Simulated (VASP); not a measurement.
# Be5Pd (F-43m) in VASP: a series of runs, part 2 of 2

VASP 6.6.1. Earlier steps stand in the parts before.

### 4 Single point, PBEsol

This run uses another cell than the first one, of 8.65 Å³/atom.

INCAR reads:

```
SYSTEM = Be5Pd
PREC = Accurate
ENCUT = 520
EDIFF = 1E-6
ISMEAR = -1
SIGMA = 0.1
LREAL = .False.
LASPH = .True.
NELM = 80
ALGO = Normal
ISIF = 2
LWAVE = .False.
LCHARG = .True.
GGA = PS
LELF = .True.
LVHAR = .True.
NBANDS = 19
```

KPOINTS reads:

```
regular mesh
0
Gamma
  7 7 7
  0 0 0
```

POSCAR reads:

```
Be5Pd
1.0
    0.0000000000      2.9611177377      2.9611177377
    2.9611177377      0.0000000000      2.9611177377
    2.9611177377      2.9611177377      0.0000000000
Be Pd
5 1
Direct
    0.2500000000      0.2500000000      0.2500000000
    0.6246144500      0.6246144500      0.6246144500
    0.1261566500      0.6246144500      0.6246144500
    0.6246144500      0.1261566500      0.6246144500
    0.6246144500      0.6246144500      0.1261566500
    0.0000000000      0.0000000000      0.0000000000
```

Potentials or basis: VASP PAW PBE potentials, release 64 (Be, Pd).

The run is started by

```
$ cat potpaw_PBE.64/Be/POTCAR potpaw_PBE.64/Pd/POTCAR > POTCAR
$ mpirun -np 1 vasp_std > vasp.out
```

OUTCAR:

```text
SYSTEM = Be5Pd
   PREC = Accurate
   ENCUT = 520
   EDIFF = 1E-6
   ISMEAR = -1
   LREAL = .False.
   LASPH = .True.
   NELM = 80
   ISIF = 2
   GGA = PS

 ion  position               nearest neighbor table
   1  0.250  0.250  0.250-   6 2.56   6 2.56   6 2.56   6 2.56
   2  0.625  0.625  0.625-   3 2.09   4 2.09   5 2.09   3 2.10   4 2.10   5 2.10   6 2.46   6 2.46
                             6 2.46
   3  0.126  0.625  0.625-   2 2.09   4 2.09   5 2.09   4 2.10   5 2.10   2 2.10   6 2.46   6 2.46
                             6 2.46
   4  0.625  0.126  0.625-   2 2.09   3 2.09   5 2.09   3 2.10   5 2.10   2 2.10   6 2.46   6 2.46
                             6 2.46
   5  0.625  0.625  0.126-   2 2.09   3 2.09   4 2.09   4 2.10   3 2.10   2 2.10   6 2.46   6 2.46
                             6 2.46
   6  0.000  0.000  0.000-   5 2.46   4 2.46   3 2.46   2 2.46   2 2.46   2 2.46   5 2.46   3 2.46
                             4 2.46   4 2.46   3 2.46   5 2.46   1 2.56   1 2.56   1 2.56   1 2.56

  LATTYP: Found a face centered cubic cell.
 ALAT       =     5.9222354754

  Lattice vectors:

 A1 = (   0.0000000000,   2.9611177377,   2.9611177377)
[... 182 lines left out ...]
 cond. band min:       8.2678741888   @ k =  -0.4286   0.4286   0.0000
 fundamental gap:      0.1488556670
 Fermi energy:         8.2358397567

 k-point     1 :       0.0000    0.0000    0.0000
  band No.  band energies     occupation
      1      -2.3600      2.00000
      2       2.6725      2.00000
      3       2.6725      2.00000
      4       2.6725      2.00000
      5       3.3713      2.00000
      6       3.3713      2.00000
[... 417 lines left out ...]
      6       3.9894      2.00000
[... 11 lines left out ...]
     18      17.9182      0.00000
     19      18.0816      0.00000

------------------------ aborting loop because EDIFF is reached ----------------------------------------

  FORCE on cell =-STRESS in cart. coord.  units (eV):
  Direction    XX          YY          ZZ          XY          YZ          ZX
  --------------------------------------------------------------------------------------
  -------------------------------------------------------------------------------------
  Total        0.7649227      0.7649227      0.7649227      0.0000000      0.0000000     -0.0000000
  in kB       23.6010391     23.6010391     23.6010391      0.0000000      0.0000000     -0.0000000
  external PRESSURE =      23.6010391 kB  Pullay stress =       0.0000000 kB

 VOLUME and BASIS-vectors are now :
 -----------------------------------------------------------------------------
  energy-cutoff  :      520.00
  volume of cell :       51.93
      direct lattice vectors                 reciprocal lattice vectors
     0.000000000  2.961117738  2.961117738    -0.168855157  0.168855157  0.168855157
     2.961117738  0.000000000  2.961117738     0.168855157 -0.168855157  0.168855157
     2.961117738  2.961117738  0.000000000     0.168855157  0.168855157 -0.168855157

 POSITION                                       TOTAL-FORCE (eV/Angst)
 -----------------------------------------------------------------------------------
      1.48056      1.48056      1.48056        -0.000000     -0.000000     -0.000000
      3.69911      3.69911      3.69911         0.031123      0.031123      0.031123
      3.69911      2.22312      2.22312         0.031123     -0.031123     -0.031123
      2.22312      3.69911      2.22312        -0.031123      0.031123     -0.031123
      2.22312      2.22312      3.69911        -0.031123     -0.031123      0.031123
      0.00000      0.00000      0.00000        -0.000000     -0.000000     -0.000000
 -----------------------------------------------------------------------------------
    total drift:                               -0.000000     -0.000000     -0.000000

  FREE ENERGIE OF THE ION-ELECTRON SYSTEM (eV)
  ---------------------------------------------------
  free  energy   TOTEN  =       -27.9742433783 eV

  energy  without entropy=      -27.9543638128  energy(sigma->0) =      -27.96430360
```

OSZICAR:

```text
N       E                     dE             d eps       ncg     rms          rms(c)
DAV:   1     0.551191458278E+02    0.55119E+02   -0.86768E+03   760   0.933E+02
DAV:   2    -0.294045523830E+02   -0.84524E+02   -0.80472E+02   837   0.200E+02
DAV:   3    -0.321452628783E+02   -0.27407E+01   -0.27028E+01  1042   0.351E+01
DAV:   4    -0.321716655333E+02   -0.26403E-01   -0.26380E-01   896   0.368E+00
DAV:   5    -0.321721295107E+02   -0.46398E-03   -0.46395E-03   987   0.494E-01    0.169E+01
DAV:   6    -0.303479757392E+02    0.18242E+01   -0.34882E+01   778   0.543E+01    0.134E+01
DAV:   7    -0.280449335301E+02    0.23030E+01   -0.55691E+00   787   0.285E+01    0.167E+00
DAV:   8    -0.279953256480E+02    0.49608E-01   -0.35346E-01   908   0.473E+00    0.126E+00
DAV:   9    -0.279758134585E+02    0.19512E-01   -0.22153E-02   969   0.145E+00    0.349E-01
DAV:  10    -0.279742938614E+02    0.15196E-02   -0.17225E-03   865   0.372E-01    0.103E-01
DAV:  11    -0.279742425605E+02    0.51301E-04   -0.10396E-04  1001   0.758E-02    0.230E-02
DAV:  12    -0.279742441703E+02   -0.16098E-05   -0.54689E-06   850   0.181E-02    0.135E-02
DAV:  13    -0.279742433783E+02    0.79202E-06   -0.26941E-06   652   0.181E-02
   1 F= -.27974243E+02 E0= -.27964304E+02  d E =-.198796E-01
```

stdout:

```text
POSCAR found type information on POSCAR BePd
 POSCAR found :  2 types and       6 ions
 scaLAPACK will be used
 -----------------------------------------------------------------------------
|                                                                             |
|                                                                             |
|     You enforced a specific xc type in the INCAR file but a different       |
|     I HOPE YOU KNOW WHAT YOU ARE DOING!                                     |
|                                                                             |
 -----------------------------------------------------------------------------

 LDA part: xc-table for (Slater+PW92), standard interpolation
 POSCAR, INCAR and KPOINTS ok, starting setup
 FFT: planning ... GRIDC
 FFT: planning ... GRID_SOFT
 FFT: planning ... GRID
 WAVECAR not read
 entering main loop
```

Wall time 16 s (1 thread of Intel Xeon Platinum 8259CL at 2.50GHz (Skylake/Cascade Lake), shared host); peak memory 0.18 GiB.

What came out:

| Item | Value |
| --- | --- |
| Free energy | -27.9742 eV |
| Pressure | 2.4 GPa |
| Largest force | 0.054 eV/Å |
| Band gap on the k mesh | zero (bands 10 and 11 overlap by 0.50 eV) |

Forces on the atoms (eV/Å):
```
Be   0.000  0.000  0.000
Be   0.031  0.031  0.031
Be   0.031 -0.031 -0.031
Be  -0.031  0.031 -0.031
Be  -0.031 -0.031  0.031
Pd   0.000  0.000  0.000
```

Caveat: the PAW data sets were made with another functional, which shifts forces and pressure a little.

### 5 Overview

| cell | gap on the mesh (eV) | pressure (GPa) | largest force (eV/Å) |
| --- | --- | --- | --- |
| a = 4.110 Å, angles 60.0°, 6 atoms | none | 12.6 | 0.03 |
| a = 4.149 Å, angles 60.0°, 6 atoms | none | 7.1 | 0.04 |
| a = 4.188 Å, angles 60.0°, 6 atoms | none | 2.4 | 0.05 |

Alike in all rows: task single point; level PBEsol; potentials or basis VASP PAW PBE potentials, release 64 (Be, Pd); no spin polarisation; k mesh 7 × 7 × 7; cutoff (eV) 520; smearing fermi-dirac 0.1 eV.

Caveats: the PAW data sets were made with another functional, which shifts forces and pressure a little; the cell stands under pressure (at least some runs).

Absolute energies hang on the potentials; compare differences alone.

The gap in the log of VASP goes by the Fermi energy; the results here count the filled bands.